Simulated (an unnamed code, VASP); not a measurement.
**Li2Sb5P in two plane-wave programs**

Aim: how closely do two programs agree when they are given the same cell, functional and k mesh? The cell is invented: As first built, before any earlier steps moved the atoms: it takes the LiSb3 structure with some of its atoms replaced by other elements, volume scaled by an estimate. It may not be a known or stable phase. The structure shown is frame 200 of VASP's trajectory.

Calculated with the unnamed code; plane waves, with VASP 6.6.1 beside it; single point at PBE.

## Step 1: The structure

The cell holds 32 atoms: 20 Sb, 4 P and 8 Li. Its edges and angles: a = 9.348 Å, b = 9.348 Å, c = 8.686 Å, α = 90.0°, β = 90.0°, γ = 90.0°. It derives from Li2Sb5P. As first built, before any earlier steps moved the atoms: sites of the LiSb3 structure (space group 221) filled with other elements, volume scaled by an estimate.

## Step 2: VASP: dynamics, PBE

This run makes the geometry at which the two programs are then compared.

Lines of VASP's logs that name or quote its potential files are left out.

The input, INCAR:

```
SYSTEM = Li2Sb5P
PREC = Normal
ENCUT = 220
EDIFF = 1E-04
NELM = 120
ISMEAR = -1
SIGMA = 0.0776
LREAL = Auto
ALGO = VeryFast
GGA = PE
LWAVE = .FALSE.
LCHARG = .FALSE.
NCORE = 4
IBRION = 0
NSW = 200
POTIM = 1
TEBEG = 900
TEEND = 900
ISYM = 0
ISIF = 2
NELMIN = 4
MAXMIX = 40
NBLOCK = 1
RANDOM_SEED = 355581 0 0
NWRITE = 1
MDALGO = 1
ANDERSEN_PROB = 0.1
```

The input, POSCAR:

```
Li2Sb5P
1.0
    6.6102905705      6.6102905705      0.0000000000
   -6.6102905705      6.6102905705      0.0000000000
    0.0000000000      0.0000000000      8.6863821390
Sb P Li
20 4 8
Direct
    0.7633194968      0.0000000000      0.2500000000
    0.7633194968      0.0000000000      0.7500000000
    0.2633194968      0.5000000000      0.2500000000
    0.2633194968      0.5000000000      0.7500000000
    0.2366805032      0.0000000000      0.2500000000
    0.2366805032      0.0000000000      0.7500000000
    0.7366805032      0.5000000000      0.2500000000
    0.7366805032      0.5000000000      0.7500000000
    0.5000000000      0.7366805032      0.2500000000
    0.5000000000      0.7366805032      0.7500000000
    0.0000000000      0.2366805032      0.2500000000
    0.0000000000      0.2366805032      0.7500000000
    0.5000000000      0.2633194968      0.2500000000
    0.5000000000      0.2633194968      0.7500000000
    0.0000000000      0.7633194968      0.2500000000
    0.0000000000      0.7633194968      0.7500000000
    0.5000000000      0.0000000000      0.0000000000
    0.5000000000      0.0000000000      0.5000000000
    0.0000000000      0.5000000000      0.0000000000
    0.0000000000      0.5000000000      0.5000000000
    0.0000000000      0.0000000000      0.0000000000
    0.0000000000      0.0000000000      0.5000000000
    0.5000000000      0.5000000000      0.0000000000
    0.5000000000      0.5000000000      0.5000000000
    0.2500000000      0.7500000000      0.0000000000
    0.2500000000      0.7500000000      0.5000000000
    0.7500000000      0.2500000000      0.0000000000
    0.7500000000      0.2500000000      0.5000000000
    0.2500000000      0.2500000000      0.0000000000
    0.2500000000      0.2500000000      0.5000000000
    0.7500000000      0.7500000000      0.0000000000
    0.7500000000      0.7500000000      0.5000000000
```

The input, KPOINTS:

```
Automatic mesh
0
Gamma
1 1 1
0 0 0
```

The projector-augmented-wave data sets are Sb, P and Li (PBE family, release 64).

Command:

```console
mpirun -np 4 vasp_gam
```

Numbers of over 12 decimals in the logs are rounded to 6 here.

What it wrote:

```text
[banner, memory and clock lines left out]
running    4 mpi-ranks, on    1 nodes
[...]
LDA part: xc-table for (Slater+PW92), standard interpolation
 POSCAR, INCAR and KPOINTS ok, starting setup
[...]
prediction of wavefunctions initialized - no I/O
 entering main loop
       N       E                     dE             d eps       ncg     rms          rms(c)
RMM:   1     0.931230909654E+03    0.93123E+03   -0.22194E+04    81   0.572E+02
RMM:   2     0.262178352065E+03   -0.66905E+03   -0.67087E+03    81   0.152E+02
RMM:   3     0.337305637132E+02   -0.22845E+03   -0.26770E+03    81   0.826E+01
RMM:   4    -0.444533464397E+02   -0.78184E+02   -0.97221E+02    81   0.598E+01
[...]
RMM:  17    -0.111760898100E+03    0.72062E-03   -0.57049E-03   183   0.167E-01    0.170E-01
RMM:  18    -0.111760987106E+03   -0.89005E-04   -0.15383E-03   177   0.942E-02    0.628E-02
RMM:  19    -0.111761034197E+03   -0.47091E-04   -0.41633E-04   133   0.494E-02
[...]
13 T=   839. E= -.10840778E+03 F= -.11177136E+03 E0= -.11132878E+03  EK= 0.33636E+01 SP= 0.00E+00 SK= 0.00E+00
     14 T=   770. E= -.10867864E+03 F= -.11176301E+03 E0= -.11132100E+03  EK= 0.30844E+01 SP= 0.00E+00 SK= 0.00E+00
     15 T=   705. E= -.10893879E+03 F= -.11176197E+03 E0= -.11132131E+03  EK= 0.28232E+01 SP= 0.00E+00 SK= 0.00E+00
     16 T=   683. E= -.10902357E+03 F= -.11176178E+03 E0= -.11132266E+03  EK= 0.27382E+01 SP= 0.00E+00 SK= 0.00E+00
     17 T=   694. E= -.10898195E+03 F= -.11176344E+03 E0= -.11132661E+03  EK= 0.27815E+01 SP= 0.00E+00 SK= 0.00E+00
     18 T=   708. E= -.10893207E+03 F= -.11177089E+03 E0= -.11133554E+03  EK= 0.28388E+01 SP= 0.00E+00 SK= 0.00E+00
     19 T=   693. E= -.10901227E+03 F= -.11179057E+03 E0= -.11135660E+03  EK= 0.27783E+01 SP= 0.00E+00 SK= 0.00E+00
[...]
prediction of wavefunctions
       N       E                     dE             d eps       ncg     rms          rms(c)
RMM:   1    -0.111825023782E+03   -0.34451E-01   -0.76425E-02   162   0.665E-01    0.155E-01
RMM:   2    -0.111825486066E+03   -0.46228E-03   -0.10384E-02   163   0.288E-01    0.368E-02
RMM:   3    -0.111825776176E+03   -0.29011E-03   -0.33238E-03   181   0.137E-01    0.481E-02
[... the rest is left out ...]
```

Parts of OUTCAR (step 2):

```text
  Total       24.5708571     23.7929216      5.2211391      0.3287052      0.5505498      3.3859269
  in kB       51.8586087     50.2167183     11.0195998      0.6937566      1.1619760      7.1462488
  external PRESSURE =      37.6983089 kB  Pullay stress =       0.0000000 kB

 POSITION                                       TOTAL-FORCE (eV/Angst)
 -----------------------------------------------------------------------------------
      4.88772      5.12530      2.24963         0.618016     -0.036797     -0.231581
     -1.38518     11.54054      6.61295        -0.309331      0.613828     -0.729690
     -1.61378      5.01565      2.17175        -0.192253     -0.065453     -0.046004
     -1.34581      5.03724      6.65098        -0.707981     -1.295494     -0.534364
      1.57453      1.71492      2.27252        -0.611233     -0.125236      0.177416
     -5.13129      8.06226      6.47087        -0.063588     -0.699752      0.010768
      1.70182      7.97771      2.22827         0.473303     -0.229395      1.004111
      1.53640      8.39025      6.58297         0.084866     -0.272693     -0.429227
     -1.45594      8.00695      2.04492         0.110842     -1.426384      0.240919
     -1.58032      8.15355      6.58583        -0.989772      0.865158     -0.775065
      5.01908      7.92957      2.10191         0.374579      0.044350     -0.068368
     -1.60285      1.75695      6.39705         0.162476     -0.624511     -0.394152
      1.64507      4.87982      2.19329        -0.853435     -0.762958     -0.751629
      1.70680      5.07095      6.51284         0.212549      0.172765     -0.086732
[...]
-----------------------------------------------------------------------------------
    total drift:                                0.053685      0.030477      0.012482

  FREE ENERGIE OF THE ION-ELECTRON SYSTEM (eV)
  ---------------------------------------------------
  free  energy   TOTEN  =      -114.4122129638 eV

  energy  without entropy=     -113.9030637380  energy(sigma->0) =     -114.15763835

[... 3 further parts left out ...]
[key lines of the parts left out:]
E-fermi :   6.3044
```

The gap is under twice the smearing width, so the edge states are partly filled and the run can't tell a small gap from a semimetal.

## Step 3: unnamed code: single point, PBE

The unnamed code runs on its default PAW (the set named soft_2) files.

The same cell, functional, mesh and smearing now go to the unnamed code, which takes its cutoff from its data sets.

The input, input.yaml:

```yaml
crystal:
  lattice:
    - [6.610291, 6.610291, 0.0]
    - [-6.610291, 6.610291, 0.0]
    - [0.0, 0.0, 8.686382]
  atoms:
    - { symbol: Sb, position: [0.7573814073, 0.0179700863, 0.2589835446] }
    - { symbol: Sb, position: [0.7681478017, 0.9776966702, 0.7613010802] }
    - { symbol: Sb, position: [0.2573162059, 0.5014478183, 0.2500177865] }
    - { symbol: Sb, position: [0.2792184187, 0.4828118762, 0.7656791976] }
    - { symbol: Sb, position: [0.2488128737, 0.0106194266, 0.2616182434] }
    - { symbol: Sb, position: [0.2216972747, 0.9979552337, 0.7449443278] }
    - { symbol: Sb, position: [0.732156194, 0.4747065598, 0.2565242929] }
    - { symbol: Sb, position: [0.7508478069, 0.518422487, 0.7578499311] }
    - { symbol: Sb, position: [0.4955160824, 0.7157696235, 0.2354168859] }
    - { symbol: Sb, position: [0.4971962656, 0.7362663762, 0.7581791821] }
    - { symbol: Sb, position: [0.9794309358, 0.2201483263, 0.2419773848] }
    - { symbol: Sb, position: [0.0116562947, 0.2541338195, 0.736445968] }
    - { symbol: Sb, position: [0.493540829, 0.2446753857, 0.2524977603] }
    - { symbol: Sb, position: [0.512666689, 0.2544632301, 0.7497757985] }
    - { symbol: Sb, position: [0.0024821146, 0.7648143629, 0.2642786145] }
    - { symbol: Sb, position: [0.979418304, 0.7787266854, 0.7524938461] }
    - { symbol: Sb, position: [0.5096287743, 0.0223021195, 0.9744483952] }
    - { symbol: Sb, position: [0.4983468201, 0.9951539955, 0.5110326716] }
    - { symbol: Sb, position: [0.9987482397, 0.5006046632, 0.9875148249] }
    - { symbol: Sb, position: [0.9877809464, 0.5036974166, 0.4840101437] }
    - { symbol: P, position: [0.0358950839, 0.0045214575, 0.0513811159] }
    - { symbol: P, position: [0.0163161652, 7.9724e-06, 0.5044666468] }
    - { symbol: P, position: [0.4930892377, 0.5294866217, 0.9233251542] }
    - { symbol: P, position: [0.5580793947, 0.5912722753, 0.5015501275] }
    - { symbol: Li, position: [0.2397613055, 0.8129221543, 0.0382625816] }
    - { symbol: Li, position: [0.2348615212, 0.7374006681, 0.5017178614] }
    - { symbol: Li, position: [0.788864817, 0.2553966232, 0.9682136936] }
    - { symbol: Li, position: [0.6886429811, 0.2259566939, 0.4583822125] }
    - { symbol: Li, position: [0.2604550087, 0.2385281677, 0.0037719502] }
    - { symbol: Li, position: [0.2094298125, 0.1948292435, 0.5262276055] }
    - { symbol: Li, position: [0.7102892671, 0.6748329612, 0.0371029619] }
    - { symbol: Li, position: [0.7236879133, 0.7861288255, 0.4648397918] }
hamiltonian:
  xc: pbe
  pseudopotentials: { kind: paw }
kpoints:
  mp_grid: { grid: [1, 1, 1] }
scf:
  occupations: { method: fermi_dirac, width: 0.0776 }
  n_extra_bands: 12
output:
  forces: true
  stress: true
  eigenvalues: true
  write_density: true
  write_potential: true
  elf: true
  volumetric_format: npy
```

Command:

```console
dft run input.yaml --threads 8 --pin off --max-ram 18432MiB --backend cpu --events-out ev --progress --plain --runs-dir out
```

What it wrote:

```text
scf.n_extra_bands = 12 over 172 filled bands (N_el = 344.0): the run solves 184 bands
Engine: dft, aarch64-unknown-linux-gnu
Pseudopotentials: kind: paw
Pseudopotential: Sb, paw, valence charge 15, recommended cutoff 420 eV (normal), Sb.paw
Pseudopotential: P, paw, valence charge 5, recommended cutoff 420 eV (normal), P.paw
Pseudopotential: Li, paw, valence charge 3, recommended cutoff 420 eV (normal), Li.paw
Functional definition: PBE
  parameter kappa = 0.804
  parameter beta = 0.066725
  exchange = pbe_x(kappa = kappa, mu = beta*pi^2/3)
  correlation = pbe_c(beta = beta)
Crystal: 32 atoms, lattice volume = 759.119 Å³
Basis set: ecut = 420 eV, 14869 PW (Γ), exchange–correlation on 128×128×120 points (8 copies of the dense FFT grid, shifted against one another)
Bands: 184, of which v1, the nominal top of the filled ones, is band 172 counted from 1 (171 counted from 0)
Symmetry: 1 space group operations
Space group: P1 (ITA 1), of the structure as read, at distance tolerance 9.1e-5 Å
k-points: 1
Non-local potential: Sb, projectors of the file, l = 0: 2, l = 1: 2, l = 2: 2, l = 3: 2
Non-local potential: P, projectors of the file, l = 0: 2, l = 1: 2, l = 2: 2
Non-local potential: Li, projectors of the file, l = 0: 3, l = 1: 2, l = 2: 1
PAW form: soft (Blöchl's): semilocal exchange-correlation on the pseudo side does not see the compensation charge
PAW one-centre angular grid: Sb, 590 points (default); XC on 64 Gauss nodes
PAW one-centre angular grid: P, 110 points (default); XC on 64 Gauss nodes
PAW one-centre angular grid: Li, 110 points (default); XC on 64 Gauss nodes
Initial density: superposition of atomic densities (neutral atoms: chi_scale 0, normalization atom), corrected by the library's trained network
Initial wavefunctions: pseudopotential atomic-orbital guess
Functional: x = pbe(κ = 0.804, μ = 0.219515), c = pbe(β = 0.066725)
SCF iter   1: F=—  HF=-134345.460058 eV  |F-HF|=—  |Δ(HF+E_count)|=         —  Δρ=8.54e-3  dr2=3.13e0  ethr=1.77e-3  ⟨swp⟩=9.0  Hψ=855  notcnv=0
preconditioner: auto → Kerker (q_TF=auto, 2.391 Å⁻¹)  [metal: Δε(μ)=0.083 eV  Ē_g=5.467 eV  σ=0.078 eV  W_gap=0.26  n_scr=178 (ndim 8)  ℏωp=15.2 eV  f_vac=0.001  D(μ)=21.45/eV (n_scr^D=154)]
SCF iter   2: F=—  HF=-134345.150318 eV  |F-HF|=—  |Δ(HF+E_count)|=   3.10e-1  Δρ=4.86e-3  dr2=9.13e-1  ethr=9.09e-4  ⟨swp⟩=1.0  Hψ=230  notcnv=0
SCF iter   3: F=—  HF=-134345.018975 eV  |F-HF|=—  |Δ(HF+E_count)|=   1.31e-1  Δρ=1.62e-3  dr2=6.20e-2  ethr=2.65e-4  ⟨swp⟩=2.0  Hψ=232  notcnv=0
SCF iter   4: F=—  HF=-134345.011455 eV  |F-HF|=—  |Δ(HF+E_count)|=   7.52e-3  Δρ=6.47e-4  dr2=9.10e-3  ethr=1.80e-5  ⟨swp⟩=2.0  Hψ=231  notcnv=0
SCF iter   5: F=—  HF=-134345.011228 eV  |F-HF|=—  |Δ(HF+E_count)|=   2.27e-4  Δρ=2.44e-4  dr2=1.44e-3  ethr=2.64e-6  ⟨swp⟩=2.0  Hψ=250  notcnv=0
SCF iter   6: F=—  HF=-134345.011357 eV  |F-HF|=—  |Δ(HF+E_count)|=   1.29e-4  Δρ=9.72e-5  dr2=2.12e-4  ethr=4.19e-7  ⟨swp⟩=2.0  Hψ=243  notcnv=0
SCF iter   7: F=—  HF=-134345.011310 eV  |F-HF|=—  |Δ(HF+E_count)|=   4.71e-5  Δρ=4.42e-5  dr2=5.26e-5  ethr=6.16e-8  ⟨swp⟩=3.0  Hψ=416  notcnv=0
SCF iter   8: F=—  HF=-134345.011588 eV  |F-HF|=—  |Δ(HF+E_count)|=   2.79e-4  Δρ=1.77e-5  dr2=8.86e-6  ethr=1.53e-8  ⟨swp⟩=2.0  Hψ=231  notcnv=0
SCF iter   9: F=—  HF=-134345.011589 eV  |F-HF|=—  |Δ(HF+E_count)|=   7.21e-7  Δρ=6.99e-6  dr2=1.01e-6  ethr=2.57e-9  ⟨swp⟩=2.0  Hψ=236  notcnv=0
SCF iter  10: F=—  HF=-134345.011589 eV  |F-HF|=—  |Δ(HF+E_count)|=   7.75e-8  Δρ=3.27e-6  dr2=2.67e-7  ethr=2.93e-10  ⟨swp⟩=3.0  Hψ=423  notcnv=0
SCF iter  11: F=-134345.011589 eV  HF=-134345.011589 eV  |F-HF|=1.40e-8  |Δ(HF+E_count)|=   5.01e-9  Δρ=1.26e-6  dr2=3.81e-8  ethr=2.91e-11  ⟨swp⟩=15.0  Hψ=1490  notcnv=0
SCF 1 converged in 11 iterations: F = -134345.011589 eV  dr2 = 3.81e-8
  greatest PAW one-centre occupation: 1.000 electrons in one spin orbital (limit 2), on the Li atom at site 27 (counted from 0), in its partial waves of l = 0
SCF converged after 11 iterations
Free energy (F): -134345.011589 eV
Harris-Foulkes:  -134345.011589 eV  (|F-HF|=1.40e-8)
Internal energy: -134344.505053 eV  (E = F + TS)
E sigma→0 (E₀):  -134344.758321 eV
Entropy (-TS):   -0.506536 eV (-15.829 meV/atom)
Fermi energy:    8.772703 eV
--- Per-component energies (eV) ---
  E_band       = -4058.137828
  E_kinetic    = 4601.579848
  E_local      = -34604.100660  (includes V_loc(G=0)·N_el)
  E_nonlocal   = 7111.587328
  E_hartree    = 15562.573830
  E_xc         = -3104.537679
  E_vxc        = -2283.948161  (∫ρ·V_xc dr)
  E_paw        = -93946.112499  (= ΣΔE_a)
  E_vpaw       = -10008.406105  (= ΣTr[D̂ρ^β])
  E_aug_tail   = 0.000093  (compensation charges beyond the density's cutoff)
  E_ewald      = -29965.495314
  E_smearing   = -0.506536  (= −TS)
  E_closure    = 0.000000  (closes the sum)
  Σ components = -134345.011589   (vs F -134345.011589, Δ=0.00e0)
--- Forces (eV/Å), atoms counted from 1 ---
  atom   1  Sb     0.61774415    -0.00923369    -0.23312222
  atom   2  Sb    -0.27822492     0.61847555    -0.73386940
  atom   3  Sb    -0.19395107    -0.06364103    -0.04361526
  atom   4  Sb    -0.66558824    -1.25393011    -0.49687986
  atom   5  Sb    -0.61632010    -0.13245731     0.16341445
  atom   6  Sb    -0.07320331    -0.70097378     0.00832864
  atom   7  Sb     0.46287420    -0.23028461     1.00551614
  atom   8  Sb     0.07840700    -0.27158769    -0.41621640
  atom   9  Sb     0.12256856    -1.43454366     0.25040977
  atom  10  Sb    -0.93708490     0.80997194    -0.74896363
  atom  11  Sb     0.38310642     0.00608070    -0.08379297
  atom  12  Sb     0.16574942    -0.62403707    -0.39296636
  atom  13  Sb    -0.85160624    -0.75553191    -0.75109657
  atom  14  Sb     0.20593063     0.16774354    -0.08284451
  atom  15  Sb    -0.62847745     0.61930227    -0.11582939
  atom  16  Sb     0.34790490    -0.21444884    -0.59969253
  atom  17  Sb    -0.52514212     0.01440454     0.57278863
  atom  18  Sb    -0.33435918     0.08068947     0.51156279
  atom  19  Sb     0.36498385     0.20766976     0.42122595
  atom  20  Sb    -0.14964204    -0.15511372     0.02780465
  atom  21  P      0.45255357     0.40249691     1.42399117
  atom  22  P      0.38247831    -0.35757867    -0.17990543
  atom  23  P      1.04009130     0.95507483     0.99231638
  atom  24  P     -0.27572173     0.57502602    -0.23492272
  atom  25  Li     0.24134225    -0.23688564    -0.22849371
  atom  26  Li    -0.06634958     0.12277408    -0.05208380
  atom  27  Li     0.09284485    -0.18397712    -0.00456246
  atom  28  Li     0.23206225     0.77473594     0.82709068
  atom  29  Li    -0.04225761    -0.20574650    -0.03303470
  atom  30  Li    -0.01118606     0.33682848    -0.66781358
  atom  31  Li     0.05369255     0.52665472    -0.33242078
  atom  32  Li     0.40477826     0.61199238     0.22769857
  max |Σ_I F_I| component: 5.02e-5 eV/Å
--- Stress (GPa, compression-positive) ---
        5.284495       0.071327       0.698406
        0.071327       5.119755       0.128026
        0.698406       0.128026       1.210195
  P = ⅓ Tr σ = 3.8715 GPa (38.715 kbar)
--- Band table (eV) ---
  k-point 0: bands = [... 168 lower, 8.4721, 8.6001, 8.6546, 8.7397, 8.7969, 8.8986, 8.9565, 9.0554, ... 8 higher]
```

Run time: 6.1 s. Hardware: 8 threads of Arm Neoverse N1, shared host; peak memory 0.83 GiB; 40 s of CPU time.

The column dr2 measures how far the density is from self-consistency, as an energy; F and HF (Harris–Foulkes) agree once it is small.

The run ends at a pressure of 3.87 GPa, with forces up to 1.7 eV/Å.

## Step 4: Differences

Known differences besides the PAW data sets themselves: the data sets hold 344 valence electrons in the unnamed code (default PAW (the set named soft_2) files) and 128 in VASP; the cutoff is 420 eV in the unnamed code and 220 eV in VASP (PREC = Normal, projectors in real space); VASP leaves aspherical gradient terms in its spheres out (LASPH is not set), the unnamed code keeps them. Total energies have different zeros and are not compared.

Forces on 10 of the 32 atoms, picked by the larger force of the two programs (eV/Å; atoms numbered as in POSCAR):

| atom | unnamed code x, y, z | VASP x, y, z |
| --- | --- | --- |
| Sb2 | -0.278, 0.618, -0.734 | -0.309, 0.614, -0.730 |
| Sb4 | -0.666, -1.254, -0.497 | -0.708, -1.295, -0.534 |
| Sb7 | 0.463, -0.230, 1.006 | 0.473, -0.229, 1.004 |
| Sb9 | 0.123, -1.435, 0.250 | 0.111, -1.426, 0.241 |
| Sb10 | -0.937, 0.810, -0.749 | -0.990, 0.865, -0.775 |
| Sb13 | -0.852, -0.756, -0.751 | -0.853, -0.763, -0.752 |
| Sb15 | -0.628, 0.619, -0.116 | -0.625, 0.610, -0.114 |
| P21 | 0.453, 0.402, 1.424 | 0.461, 0.389, 1.407 |
| P23 | 1.040, 0.955, 0.992 | 1.111, 0.969, 1.047 |
| Li28 | 0.232, 0.775, 0.827 | 0.232, 0.783, 0.837 |

The forces differ by 17 meV/Å r.m.s., which is 3.4 % of the r.m.s. force of 0.52 eV/Å (both taken over all components).

## Step 5: What moves the difference

The difference is large enough to ask for its cause, so further runs change the set-up of one program at a time, as the table lists.

| run | r.m.s. force difference (% of the r.m.s. force) |
| --- | --- |
| as above | 3.4 |
| unnamed code's larger PAW set (cutoff 780 eV) | 3.5 |
| norm-conserving potentials (cutoff 1088 eV) | 3.3 |

Wall times of the further runs, in the table's order: the unnamed code 13 s and the unnamed code 29 s, on 8 threads of Arm Neoverse N1, shared host.

## Step 6: Outcome

| Item | Value |
| --- | --- |
| r.m.s. force difference (single point, PBE) | 3.4 % of the r.m.s. force |

The r.m.s. force difference is 3.4 % of the r.m.s. force (single point, PBE), beyond the 3 % picked in this series as the mark of a large difference. For single point, PBE: no further run halves the r.m.s. force difference; only the unnamed code's side was varied, and the unnamed code's runs with other potentials lie closer to each other than to VASP, which for this quantity points to VASP's side; this was not tested here. How closely two codes agree says nothing of how well the functional describes the real material.

[Lines on the potential files, build, host, timing and source positions are cut from VASP's logs without a mark.]

[Logs are printed without paths, hosts, clocks, repeated set-up lines and the standing remarks that a program may print on its own settings, such as how far it seeks lower states.]

[Hosts, paths, dates, database ids (printed as entryN), source tags and the programs' standing remarks are cut or masked in the printed files.]
